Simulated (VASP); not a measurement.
# TaO2 (P4_2/mnm) in VASP: further runs

TaO2 is run at these levels: PBEsol; tasks: single point.

All numbers are computed with VASP 6.6.1; they aren't measurements. Logs are shortened: lines on timing, memory, paths and dates and some standing lists are left out, and cuts for length are marked.

## Step 1: The cell of the first run

The structure is tetragonal, space group P4_2/mnm (No. 136). Conventional cell: a = 5.007 Å, b = 5.007 Å, c = 2.876 Å, α = 90.00°, β = 90.00°, γ = 90.00°. Ta (site symmetry mmm) has 6 O at 2.02 to 2.09 Å within 2.7 Å. Within 2.7 Å of O (site symmetry m2m) lie 3 Ta at 2.02 to 2.09 Å.

## Step 2: Single point, PBEsol

The input, INCAR:

```
  PREC = Accurate
  ENCUT = 520
  EDIFF = 1E-6
  ISMEAR = 0
  SIGMA = 0.01
  LREAL = False
  LASPH = True
  NELM = 80
  ALGO = Normal
  ISIF = 2
  LWAVE = False
  LCHARG = False
  GGA = PS
  NBANDS = 32
```

The input, KPOINTS:

```
regular mesh
0
Gamma
  4 4 6
```

The input, POSCAR:

```
TaO2
1.0
    5.0071460000      0.0000000000      0.0000000000
    0.0000000000      5.0071460000      0.0000000000
    0.0000000000      0.0000000000      2.8761010000
Ta O
2 4
Direct
    0.0000000000      0.0000000000      0.5000000000
    0.5000000000      0.5000000000      0.0000000000
    0.7147240000      0.2852760000      0.5000000000
    0.2852760000      0.7147240000      0.5000000000
    0.2147240000      0.2147240000      0.0000000000
    0.7852760000      0.7852760000      0.0000000000
```

Potentials or basis: VASP PAW PBE potentials, release 64 (Ta_pv, O).

Started as:

```
$ cat potpaw_PBE.64/Ta_pv/POTCAR potpaw_PBE.64/O/POTCAR > POTCAR
$ mpirun -np 1 vasp_std > vasp.out
```

OUTCAR:

```text
PREC = Accurate
   ENCUT = 520
   EDIFF = 1E-6
   ISMEAR = 0
   LREAL = False
   LASPH = True
   NELM = 80
   ISIF = 2
   GGA = PS

 ion  position               nearest neighbor table
   1  0.000  0.000  0.500-   3 2.02   4 2.02   5 2.09   6 2.09   5 2.09   6 2.09
   2  0.500  0.500  0.000-   5 2.02   6 2.02   3 2.09   4 2.09   3 2.09   4 2.09
   3  0.715  0.285  0.500-   1 2.02   2 2.09   2 2.09
   4  0.285  0.715  0.500-   1 2.02   2 2.09   2 2.09
   5  0.215  0.215  0.000-   2 2.02   1 2.09   1 2.09
   6  0.785  0.785  0.000-   2 2.02   1 2.09   1 2.09

  LATTYP: Found a simple tetragonal cell.
 ALAT       =     5.0071460000
 C/A-ratio  =     0.5743992686

  Lattice vectors:

 A1 = (   5.0071460000,   0.0000000000,   0.0000000000)
 A2 = (   0.0000000000,   5.0071460000,   0.0000000000)
 A3 = (   0.0000000000,   0.0000000000,   2.8761010000)

Analysis of symmetry for initial positions (statically):
=====================================================================
 Subroutine PRICEL returns:
 Original cell was already a primitive cell.

 Routine SETGRP: Setting up the symmetry group for a
 simple tetragonal supercell.

 Subroutine GETGRP returns: Found 16 space group operations
 (whereof  8 operations were pure point group operations)
 out of a pool of 16 trial point group operations.

The static configuration has the point symmetry D_2h.
 The point group associated with its full space group is D_4h.

Analysis of symmetry for dynamics (positions and initial velocities):
=====================================================================
 Subroutine PRICEL returns:
 Original cell was already a primitive cell.

 Routine SETGRP: Setting up the symmetry group for a
 simple tetragonal supercell.

 Subroutine GETGRP returns: Found 16 space group operations
 (whereof  8 operations were pure point group operations)
 out of a pool of 16 trial point group operations.

The dynamic configuration has the point symmetry D_2h.
 The point group associated with its full space group is D_4h.

 Subroutine INISYM returns: Found 16 space group operations
 (whereof  8 operations are pure point group operations),
 and found     1 'primitive' translations

----------------------------------------------------------------------------------------

                                     Primitive cell
[... 98 lines left out ...]
   EDIFF  = 0.1E-05   stopping-criterion for ELM
   LREAL  =      F    real-space projection
   EDIFFG = 0.1E-04   stopping-criterion for IOM
   NSW    =      0    number of steps for IOM
   IBRION =     -1    ionic relax: 0-MD 1-quasi-New 2-CG
   NFREE  =      0    steps in history (QN), initial steepest desc. (CG)
   ISIF   =      2    stress and relaxation
   ISYM   =      2    0-nonsym 1-usesym 2-fastsym
   POTIM  = 0.5000    time-step for ionic-motion
   TEBEG  =    0.0;   TEEND  =   0.0 temperature during run
   PSTRESS=    0.0 pullay stress
   NELECT =      46.0000    total number of electrons
   NUPDOWN=      -1.0000    fix difference up-down
   EMIN   =  10.00;   EMAX   =-10.00  energy-range for DOS
   EFERMI =   0.00;   METHOD = LEGACY
   ISMEAR =     0;   SIGMA  =   0.01  broadening in eV -4-tet -1-fermi 0-gaus
   EFERMI_NEDOS =   21; number of points for ismear=-14 and -15
   IALGO  =     38    algorithm
   IMIX   =      4    mixing-type and parameters
     AMIX     =   0.40;   BMIX     =  1.00
     AMIX_MAG =   1.60;   BMIX_MAG =  1.00
  volume/ion in A,a.u.               =      12.02        81.10
  Fermi-wavevector in a.u.,A,eV,Ry     =   1.409286  2.663165 27.022366  1.986088
  Thomas-Fermi vector in A             =   2.531358
   LORBIT       =      0    0 simple, 1 ext, 2 COOP (PROOUT), +10 PAW based schemes
   GGA     = PS    functional components
   LHFCALC =     F    Hartree Fock is set to
   AEXX    =    0.0000 exact exchange contribution
   IVDW    =     0    specifies the selected vdW correction
   LEPSILON=     F    determine dielectric tensor
   LRPA    =     F    only Hartree local field effects (RPA)
 non-spin polarized calculation
 Gauss-broadening in eV      SIGMA  =   0.01
  energy-cutoff  :      520.00
  volume of cell :       72.11
 maximum number of plane-waves:      1967
 NGX is ok and might be reduce to    40
   NGX = 19   NGY = 19   NGZ = 11

 number of electron      45.9999994 magnetization

 Free energy of the ion-electron system (eV)
  ---------------------------------------------------
  ext. energy  EPLUGINS =         0.00000000
  ---------------------------------------------------
  free energy    TOTEN  =       -61.64549589 eV

  energy without entropy =      -61.64549589  energy(sigma->0) =      -61.64549589

 E-fermi :   5.2114     XC(G=0): -11.5593

 val. band max:        5.1687770386   @ k =   0.2500   0.2500   0.5000
 cond. band min:       5.2752663672   @ k =   0.5000   0.0000   0.3333
 fundamental gap:      0.1064893286
 Fermi energy:         5.2114165108

 k-point     1 :       0.0000    0.0000    0.0000
  band No.  band energies     occupation
      1     -31.2380      2.00000
      2     -31.2380      2.00000
      3     -30.8963      2.00000
      4     -30.8963      2.00000
      5     -30.5264      2.00000
      6     -30.5005      2.00000
[... 829 lines left out ...]
     31      11.6574      0.00000
     32      11.6574      0.00000

------------------------ aborting loop because EDIFF is reached ----------------------------------------

  FORCE on cell =-STRESS in cart. coord.  units (eV):
  Direction    XX          YY          ZZ          XY          YZ          ZX
  --------------------------------------------------------------------------------------
  -------------------------------------------------------------------------------------
  Total       -3.2265587     -3.2265587     -3.3679528      0.0000000      0.0000000      0.0000000
  in kB      -71.6911428    -71.6911428    -74.8327906      0.0000000      0.0000000      0.0000000
  external PRESSURE =     -72.7383587 kB  Pullay stress =       0.0000000 kB

 VOLUME and BASIS-vectors are now :
 -----------------------------------------------------------------------------
  energy-cutoff  :      520.00
  volume of cell :       72.11
      direct lattice vectors                 reciprocal lattice vectors
     5.007146000  0.000000000  0.000000000     0.199714568  0.000000000  0.000000000
     0.000000000  5.007146000  0.000000000     0.000000000  0.199714568  0.000000000
     0.000000000  0.000000000  2.876101000     0.000000000  0.000000000  0.347692936

 POSITION                                       TOTAL-FORCE (eV/Angst)
 -----------------------------------------------------------------------------------
      0.00000      0.00000      1.43805         0.000000      0.000000      0.000000
      2.50357      2.50357      0.00000         0.000000      0.000000      0.000000
      3.57873      1.42842      1.43805        -0.061556      0.061556      0.000000
      1.42842      3.57873      1.43805         0.061556     -0.061556     -0.000000
      1.07515      1.07515      0.00000        -0.061556     -0.061556     -0.000000
      3.93199      3.93199      0.00000         0.061556      0.061556      0.000000
 -----------------------------------------------------------------------------------
    total drift:                               -0.000000      0.000000      0.000000

  FREE ENERGIE OF THE ION-ELECTRON SYSTEM (eV)
  ---------------------------------------------------
  free  energy   TOTEN  =       -61.6454958925 eV

  energy  without entropy=      -61.6454958925  energy(sigma->0) =      -61.64549589
```

OSZICAR:

```text
N       E                     dE             d eps       ncg     rms          rms(c)
DAV:   1     0.404681348315E+03    0.40468E+03   -0.25834E+04  1536   0.147E+03
DAV:   2    -0.451642315216E+02   -0.44985E+03   -0.43383E+03  1872   0.416E+02
DAV:   3    -0.704081267151E+02   -0.25244E+02   -0.24997E+02  1904   0.987E+01
DAV:   4    -0.707344449465E+02   -0.32632E+00   -0.32569E+00  1856   0.119E+01
DAV:   5    -0.707395921338E+02   -0.51472E-02   -0.51456E-02  1872   0.129E+00    0.378E+01
DAV:   6    -0.620338460429E+02    0.87057E+01   -0.41349E+01  1768   0.398E+01    0.155E+01
DAV:   7    -0.617456895505E+02    0.28816E+00   -0.22973E+00  1728   0.933E+00    0.106E+01
DAV:   8    -0.616586787382E+02    0.87011E-01   -0.42282E-01  1880   0.506E+00    0.241E+00
DAV:   9    -0.616462449584E+02    0.12434E-01   -0.29838E-02  1792   0.131E+00    0.234E-01
DAV:  10    -0.616455271825E+02    0.71778E-03   -0.73436E-03  1880   0.566E-01    0.752E-02
DAV:  11    -0.616454770894E+02    0.50093E-04   -0.43518E-04  1824   0.132E-01    0.199E-02
DAV:  12    -0.616454947029E+02   -0.17613E-04   -0.21360E-05  1832   0.284E-02    0.810E-03
DAV:  13    -0.616454957570E+02   -0.10541E-05   -0.13525E-06  1520   0.808E-03    0.333E-03
DAV:  14    -0.616454958925E+02   -0.13551E-06   -0.31868E-07   928   0.411E-03
   1 F= -.61645496E+02 E0= -.61645496E+02  d E =-.298675E-11
```

Run time: 1.8 min. Hardware: 1 thread of AMD EPYC 7R13 (Zen 3), shared host; peak memory 0.18 GiB.

What came out:

| Property | Result |
| --- | --- |
| Free energy | -61.6455 eV |
| Pressure | -7.3 GPa |
| Largest force | 0.087 eV/Å |
| Band gap on the k mesh | zero (band 23 reaches 6.36 eV, above the bottom of band 24 at 3.67 eV) |

Forces in eV/Å, atoms in the order of the input:
```
Ta   0.000  0.000  0.000
Ta   0.000  0.000  0.000
O   -0.062  0.062  0.000
O    0.062 -0.062  0.000
O   -0.062 -0.062  0.000
O    0.062  0.062  0.000
```

Stress tensor (GPa, compression positive):
```
-7.17  0.00  0.00
 0.00 -7.17  0.00
 0.00  0.00 -7.48
```

Caveat: the k points lie up to 0.36 Å⁻¹ apart; the PAW data sets were made with another functional, which shifts forces and pressure a little; spin-orbit coupling is left out, which moves the levels of the heavy elements.

(Continued in part 2 of 2.)
